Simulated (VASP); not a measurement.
# Ta2O5 (Pmm2) in VASP: notebook

Runs on Ta2O5. Level: r2SCAN. Tasks: single point.

Everything below comes from runs of VASP 6.6.1. Logs are shortened: lines on timing, memory, paths and dates and some standing lists are left out, and cuts for length are marked.

## 1. The cell of the first run

It takes space group Pmm2 (No. 25, orthorhombic). The conventional cell has a = 3.666 Å, b = 6.456 Å, c = 3.857 Å, α = 90.00°, β = 90.00°, γ = 90.00°. Within 2.0 Å of Ta (site symmetry mm2) lie 1 O at 1.49 Å. Ta (site symmetry mm2) has 3 O at 1.49 to 1.88 Å within 2.0 Å. O (site symmetry mm2) has 1 Ta at 1.49 Å within 2.0 Å. Within 3.0 Å of O (site symmetry m) lie 3 Ta at 2.11 to 2.21 Å and 9 O at 2.32 to 2.90 Å. O (site symmetry mm2) has 1 Ta at 1.49 Å within 2.0 Å. Within 2.5 Å of O (site symmetry mm2) lie 2 Ta at 1.88 Å.

## 2. Single point, r2SCAN (all Ta atoms moved +0.438 Å, as atom 1 along Cartesian [0 1 0])

POSCAR

```
Ta2O5
1.0
    3.6656528721      0.0000000000      0.0000000000
    0.0000000000      3.8573466781      0.0000000000
    0.0000000000      0.0000000000      6.4561877307
Ta O
2 5
Direct
    0.5000000000      0.1134199325      0.5000000000
    0.0000000000      0.1134199325      0.0000000000
    0.5000000000      0.5000000000      0.5000000000
    0.0000000000      0.0000000000      0.6796671575
    0.0000000000      0.5000000000      0.0000000000
    0.5000000000      0.0000000000      0.0000000000
    0.0000000000      0.0000000000      0.3203328425
```

INCAR.step1

```
ALGO = Normal ; EDIFF = 1E-4
ENCUT = 520 ; GGA = PE
ISMEAR = 0 ; LASPH = True
LCHARG = False ; LREAL = False
LWAVE = True ; NBANDS = 35
NELM = 60 ; PREC = Accurate
SIGMA = 0.05
```

INCAR.step2

```
ALGO = Normal ; EDIFF = 1E-7
ENCUT = 520 ; ISIF = 2
ISMEAR = 0 ; ISTART = 1
LASPH = True ; LCHARG = False
LMIXTAU = True ; LREAL = False
LWAVE = False ; METAGGA = R2SCAN
NBANDS = 35 ; NELM = 60
PREC = Accurate ; SIGMA = 0.05
```

KPOINTS

```
k-points
0
Gamma
  8 8 4
```

Potentials or basis: VASP PAW PBE potentials, release 64 (Ta_pv, O).

On the command line:

```bash
cat potpaw_PBE.64/Ta_pv/POTCAR potpaw_PBE.64/O/POTCAR > POTCAR
cp INCAR.step1 INCAR
mpirun -np 1 vasp_std > vasp.out
cp INCAR.step2 INCAR
mpirun -np 1 vasp_std > vasp.out
```

OUTCAR:

```text
EDIFF = 1E-7
   ENCUT = 520
   ISIF = 2
   ISMEAR = 0
   ISTART = 1
   LASPH = True
   LREAL = False
   METAGGA = R2SCAN
   NELM = 60
   PREC = Accurate

 ion  position               nearest neighbor table
   1  0.500  0.113  0.500-   3 1.49   4 2.21   7 2.21   4 2.21   7 2.21   3 2.37
   2  0.000  0.113  0.000-   5 1.49   6 1.88   6 1.88   7 2.11   4 2.11   5 2.37
   3  0.500  0.500  0.500-   1 1.49   1 2.37
   4  0.000  0.000  0.680-   2 2.11   1 2.21   1 2.21
   5  0.000  0.500  0.000-   2 1.49   2 2.37
   6  0.500  0.000  0.000-   2 1.88   2 1.88
   7  0.000  0.000  0.320-   2 2.11   1 2.21   1 2.21

  LATTYP: Found a simple orthorhombic cell.
 ALAT       =     3.6656528721
 B/A-ratio  =     1.0522945878
 C/A-ratio  =     1.7612654433

  Lattice vectors:

 A1 = (   3.6656528721,   0.0000000000,   0.0000000000)
 A2 = (   0.0000000000,   3.8573466781,   0.0000000000)
 A3 = (   0.0000000000,   0.0000000000,   6.4561877307)

Analysis of symmetry for initial positions (statically):
=====================================================================
 Subroutine PRICEL returns:
 Original cell was already a primitive cell.

 Routine SETGRP: Setting up the symmetry group for a
 simple orthorhombic supercell.

 Subroutine GETGRP returns: Found  4 space group operations
 (whereof  4 operations were pure point group operations)
 out of a pool of  8 trial point group operations.

The static configuration has the point symmetry C_2v.

Analysis of symmetry for dynamics (positions and initial velocities):
=====================================================================
 Subroutine PRICEL returns:
 Original cell was already a primitive cell.

 Routine SETGRP: Setting up the symmetry group for a
 simple orthorhombic supercell.

 Subroutine GETGRP returns: Found  4 space group operations
 (whereof  4 operations were pure point group operations)
 out of a pool of  8 trial point group operations.

The dynamic configuration has the point symmetry C_2v.

 Subroutine INISYM returns: Found  4 space group operations
 (whereof  4 operations are pure point group operations),
 and found     1 'primitive' translations

[... 102 lines left out ...]
   ENCUT  =  520.0 eV  38.22 Ry    6.18 a.u.   6.82  7.17 12.00*2*pi/ulx,y,z
   NELM   =     60;   NELMIN=  2; NELMDL=  0     # of ELM steps
   EDIFF  = 0.1E-06   stopping-criterion for ELM
   LREAL  =      F    real-space projection
   EDIFFG = 0.1E-05   stopping-criterion for IOM
   NSW    =      0    number of steps for IOM
   IBRION =     -1    ionic relax: 0-MD 1-quasi-New 2-CG
   NFREE  =      0    steps in history (QN), initial steepest desc. (CG)
   ISIF   =      2    stress and relaxation
   ISYM   =      2    0-nonsym 1-usesym 2-fastsym
   POTIM  = 0.5000    time-step for ionic-motion
   TEBEG  =    0.0;   TEEND  =   0.0 temperature during run
   PSTRESS=    0.0 pullay stress
   NELECT =      52.0000    total number of electrons
   NUPDOWN=      -1.0000    fix difference up-down
   EMIN   =  10.00;   EMAX   =-10.00  energy-range for DOS
   EFERMI =   0.00;   METHOD = LEGACY
   ISMEAR =     0;   SIGMA  =   0.05  broadening in eV -4-tet -1-fermi 0-gaus
   EFERMI_NEDOS =   21; number of points for ismear=-14 and -15
   IALGO  =     38    algorithm
   IMIX   =      4    mixing-type and parameters
     AMIX     =   0.40;   BMIX     =  1.00
     AMIX_MAG =   1.60;   BMIX_MAG =  1.00
  volume/ion in A,a.u.               =      13.04        88.01
  Fermi-wavevector in a.u.,A,eV,Ry     =   1.357075  2.564500 25.057209  1.841653
  Thomas-Fermi vector in A             =   2.484024
   LORBIT       =      0    0 simple, 1 ext, 2 COOP (PROOUT), +10 PAW based schemes
   METAGGA = R2SCAN    functional components
   LHFCALC =     F    Hartree Fock is set to
   AEXX    =    0.0000 exact exchange contribution
   IVDW    =     0    specifies the selected vdW correction
   LEPSILON=     F    determine dielectric tensor
   LRPA    =     F    only Hartree local field effects (RPA)
 non-spin polarized calculation
 Gauss-broadening in eV      SIGMA  =   0.05
  energy-cutoff  :      520.00
  volume of cell :       91.29
 maximum number of plane-waves:      2494
 NGX is ok and might be reduce to    28
   NGX = 13   NGY = 15   NGZ = 25

 number of electron      52.0000007 magnetization

 Free energy of the ion-electron system (eV)
  ---------------------------------------------------
  ext. energy  EPLUGINS =         0.00000000
  ---------------------------------------------------
  free energy    TOTEN  =      -140.09791717 eV

  energy without entropy =     -140.09791717  energy(sigma->0) =     -140.09791717

 E-fermi :   1.5498     XC(G=0): -11.0027

 val. band max:        1.2924937806   @ k =   0.0000   0.5000   0.0000
 cond. band min:       3.5623540182   @ k =   0.5000   0.0000   0.0000
 fundamental gap:      2.2698602376
 Fermi energy:         1.5497788726

 k-point     1 :       0.0000    0.0000    0.0000
  band No.  band energies     occupation
      1     -36.6264      2.00000
      2     -34.8277      2.00000
      3     -34.4237      2.00000
      4     -34.3320      2.00000
      5     -32.4635      2.00000
      6     -32.4034      2.00000
[... 901 lines left out ...]
     34      10.4145      0.00000
     35      10.6740      0.00000

 [... further k-points ...]

------------------------ aborting loop because EDIFF is reached ----------------------------------------

  FORCE on cell =-STRESS in cart. coord.  units (eV):
  Direction    XX          YY          ZZ          XY          YZ          ZX
  --------------------------------------------------------------------------------------
  -------------------------------------------------------------------------------------
  Total       -4.5469429     83.9860396     -0.5029023      0.0000000      0.0000000      0.0000000
  in kB      -79.8020268   1474.0137193     -8.8262869      0.0000000      0.0000000      0.0000000
  external PRESSURE =     461.7951352 kB  Pullay stress =       0.0000000 kB

 VOLUME and BASIS-vectors are now :
 -----------------------------------------------------------------------------
  energy-cutoff  :      520.00
  volume of cell :       91.29
      direct lattice vectors                 reciprocal lattice vectors
     3.665652872  0.000000000  0.000000000     0.272802700  0.000000000  0.000000000
     0.000000000  3.857346678  0.000000000     0.000000000  0.259245560  0.000000000
     0.000000000  0.000000000  6.456187731     0.000000000  0.000000000  0.154890168

 POSITION                                       TOTAL-FORCE (eV/Angst)
 -----------------------------------------------------------------------------------
      1.83283      0.43750      3.22809         0.000000    -27.717880      0.000000
      0.00000      0.43750      0.00000         0.000000    -27.311698      0.000000
      1.83283      1.92867      3.22809         0.000000     25.245539      0.000000
      0.00000      0.00000      4.38806         0.000000      1.537330      0.341659
      0.00000      1.92867      0.00000         0.000000     27.127960      0.000000
      1.83283      0.00000      0.00000         0.000000     -0.418581      0.000000
      0.00000      0.00000      2.06813        -0.000000      1.537330     -0.341659
 -----------------------------------------------------------------------------------
    total drift:                                0.000000      0.001181     -0.000000

  FREE ENERGIE OF THE ION-ELECTRON SYSTEM (eV)
  ---------------------------------------------------
  free  energy   TOTEN  =      -140.0979171695 eV

  energy  without entropy=     -140.0979171695  energy(sigma->0) =     -140.09791717
```

It took 5.3 min on 1 thread of Intel Xeon 6975P-C (Granite Rapids), shared host; peak memory 0.33 GiB.

Results:

```yaml
Free_energy: -140.0979 eV
Pressure: 46.2 GPa
Largest_force: 27.718 eV/Å
Band_gap_on_the_k_mesh: 2.27 eV (least direct gap 2.43 eV)
```

Forces in eV/Å, atoms in the order of the input:
```
Ta    0.000 -27.718   0.000
Ta    0.000 -27.312   0.000
O     0.000  25.246   0.000
O     0.000   1.537   0.342
O     0.000  27.128   0.000
O     0.000  -0.419   0.000
O     0.000   1.537  -0.342
```

Stress tensor (GPa, compression positive):
```
 -7.98   0.00   0.00
  0.00 147.40   0.00
  0.00   0.00  -0.88
```

Caveat: the cell differs from its parent crystal (all Ta atoms moved +0.438 Å, as atom 1 along Cartesian [0 1 0]); atoms lie so close that the PAW spheres overlap strongly, which falsifies energies and pressures; the stress differs along the axes, from -8 to 147 GPa; the PAW data sets were made with another functional, which shifts forces and pressure a little; spin-orbit coupling is left out, which moves the levels of the heavy elements. A k mesh can miss the band edges.

## 3. Single point, r2SCAN (all Ta atoms moved +0.312 Å, as atom 1 along Cartesian [0 1 0])

POSCAR, as its differences from that of step 2:

```diff
@@ -8,4 +8,4 @@
 Direct
-    0.5000000000      0.1134199325      0.5000000000
-    0.0000000000      0.1134199325      0.0000000000
+    0.5000000000      0.0810142375      0.5000000000
+    0.0000000000      0.0810142375      0.0000000000
     0.5000000000      0.5000000000      0.5000000000
```

INCAR.step1

```
PREC = Accurate
ENCUT = 520
ISMEAR = 0
SIGMA = 0.05
LREAL = F
LASPH = T
NELM = 60
NBANDS = 35
GGA = PE
ALGO = Normal
EDIFF = 1E-4
LWAVE = T
LCHARG = F
```

INCAR.step2

```
PREC = Accurate
ENCUT = 520
EDIFF = 1E-6
ISMEAR = 0
SIGMA = 0.05
LREAL = F
LASPH = T
NELM = 60
ALGO = Normal
ISIF = 2
LWAVE = F
LCHARG = F
METAGGA = R2SCAN
LMIXTAU = T
NBANDS = 35
ISTART = 1
```

KPOINTS

```
regular mesh
0
Gamma
  8 8 4
```

Potentials or basis: VASP PAW PBE potentials, release 64 (Ta_pv, O).

On the command line:

```bash
cat potpaw_PBE.64/Ta_pv/POTCAR potpaw_PBE.64/O/POTCAR > POTCAR
cp INCAR.step1 INCAR
mpirun -np 1 vasp_std > vasp.out
cp INCAR.step2 INCAR
mpirun -np 1 vasp_std > vasp.out
```

Run time: 5.5 min. Hardware: 1 thread of Intel Xeon 6975P-C (Granite Rapids), shared host; peak memory 0.33 GiB.

It converged, with:

```yaml
Free_energy: -144.5609 eV
Pressure: 20.2 GPa
Largest_force: 10.665 eV/Å
Band_gap_on_the_k_mesh: 1.79 eV (least direct gap 1.89 eV)
```

Forces on the atoms (eV/Å):
```
Ta    0.000 -10.644   0.000
Ta    0.000  -9.949   0.000
O     0.000   9.155   0.000
O     0.000   0.844   0.187
O     0.000  10.665   0.000
O     0.000  -0.917   0.000
O     0.000   0.844  -0.187
```

Stress tensor (GPa, compression positive):
```
-4.91  0.00  0.00
 0.00 66.11  0.00
 0.00  0.00 -0.64
```

Levels at points of the mesh, in eV from the valence-band top:
```csv
k point,band 23,band 24,band 25,band 26,band 27,band 28,band 29,band 30
"(0.00, 0.00, 0.00)",-1.58,-1.55,-1.09,-0.70,1.85,3.34,3.59,3.66
"(0.50, 0.00, 0.00)",-1.84,-1.58,-1.02,-1.00,1.79,2.95,4.19,4.23
"(0.00, 0.50, 0.00)",-1.79,-0.74,-0.71,-0.49,2.00,3.66,5.59,5.89
"(0.50, 0.50, 0.00)",-1.42,-1.41,-0.95,0.00,1.89,4.59,5.33,6.02
"(0.00, 0.00, 0.50)",-1.92,-1.65,-1.37,-0.94,2.39,3.19,3.24,4.60
"(0.50, 0.00, 0.50)",-2.21,-1.79,-1.55,-0.94,2.14,3.03,4.19,4.39
"(0.00, 0.50, 0.50)",-1.81,-1.51,-1.18,-0.78,2.51,4.08,5.54,6.05
"(0.50, 0.50, 0.50)",-2.54,-1.80,-0.89,0.00,2.22,4.52,5.46,6.13
```

Caveat: the cell differs from its parent crystal (all Ta atoms moved +0.312 Å, as atom 1 along Cartesian [0 1 0]); the stress differs along the axes, from -5 to 66 GPa; the PAW data sets were made with another functional, which shifts forces and pressure a little; spin-orbit coupling is left out, which moves the levels of the heavy elements. A k mesh can miss the band edges.
